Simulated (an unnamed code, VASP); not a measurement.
Two plane-wave programs on Li3Au

The input INCAR:

```
SYSTEM = Li3Au
PREC     = Accurate       ! precision mode
ENCUT    = 520            ! plane-wave cutoff, eV
EDIFF    = 1E-8           ! SCF threshold, eV
ISMEAR   = -1             ! smearing method
SIGMA    = 0.03           ! smearing width, eV
LREAL    = .FALSE.        ! projectors in reciprocal space
LASPH    = .TRUE.         ! aspherical terms in the spheres
NELM     = 60             ! most SCF steps
ALGO     = Normal         ! electronic algorithm
ISIF     = 2              ! what is computed and relaxed
LWAVE    = .FALSE.        ! write WAVECAR
LCHARG   = .FALSE.        ! write CHGCAR
LEFG     = .TRUE.       
NBANDS   = 18             ! bands
```

Contents of KPOINTS:

```
Automatic mesh
0
G
  11 11 11
  0 0 0
```

Contents of POSCAR:

```
Li3Au
1.0
    0.0000000000      3.1067225856      3.1067225856
    3.1067225856      0.0000000000      3.1067225856
    3.1067225856      3.1067225856      0.0000000000
Li Au
3 1
Direct
    0.2500000000      0.2500000000      0.2500000000
    0.5000000000      0.5000000000      0.5000000000
    0.7500000000      0.7500000000      0.7500000000
    0.0000000000      0.0000000000      0.0000000000
```

Input for the unnamed code:

```yaml
crystal:
  lattice:
    - [0.0, 3.1067225856, 3.1067225856]
    - [3.1067225856, 0.0, 3.1067225856]
    - [3.1067225856, 3.1067225856, 0.0]
  atoms:
    - { symbol: Li, position: [0.25, 0.25, 0.25] }
    - { symbol: Li, position: [0.5, 0.5, 0.5] }
    - { symbol: Li, position: [0.75, 0.75, 0.75] }
    - { symbol: Au, position: [0.0, 0.0, 0.0] }
kpoints:
  mp_grid: { grid: [11, 11, 11] }
  band_path:
    path:
      - [0.0, 0.0, 0.0]
      - [0.5, 0.0, 0.5]
      - [0.625, 0.25, 0.625]
      - [0.375, 0.375, 0.75]
      - [0.0, 0.0, 0.0]
      - [0.5, 0.5, 0.5]
      - [0.5, 0.25, 0.75]
      - [0.5, 0.0, 0.5]
    npoints: 14
scf:
  occupations: { method: fermi_dirac, width: 0.03 }
hamiltonian:
  xc: lda
  pseudopotentials: { kind: paw }
output:
  forces: true
  stress: true
  eigenvalues: true
  efg: { contact_densities: true }
  populations: true
  bader: true
  dos: { projected: true, de: 0.2, e_range: [-14, 8] }
  write_density: true
  write_potential: true
  elf: true
  volumetric_format: npy
```

Alike in both runs: task electric field gradients; functional LDA; k mesh 11 × 11 × 11; occupations fermi-dirac, width 0.03 eV; no spin polarisation.

```csv
,VASP,unnamed code
version,VASP 6.6.1,unnamed code
potentials or method,"VASP PAW LDA potentials, release 64 (Li_sv, Au)","PAW with the unnamed code's default frozen-core files, scalar-relativistic"
plane-wave cutoff (eV),520,420
valence electrons in the cell,20,28
```

|  | VASP | unnamed code | unnamed code less VASP |
| --- | --- | --- | --- |
| Vzz of the field gradient on the site that differs most (V/Å²) | 0.0 | 0.0 | +0.01 |

The two sets of potentials don't hold the same shells in valence. The unnamed code warned: «gradients_without_spin_orbit».

 Spin-orbit coupling is left out, which matters for the levels of Au.

Run times:

|  | unnamed code | VASP |
| --- | --- | --- |
| wall time | 31 s | not given |
| run on | 1 thread | 1 core |
| processor | Intel Xeon 6975P-C (Granite Rapids) | Intel Xeon 6975P-C (Granite Rapids) |
| launch command | `dft run input.yaml --threads 1 --pin off --max-ram 4096MiB --backend cpu --events-out ev --progress --plain --runs-dir out` | `mpirun -np 1 vasp_std > vasp.out` |

Each run was timed once on a shared host, so it is rough. A time includes anything else that the run computed. The unnamed code was a development build.
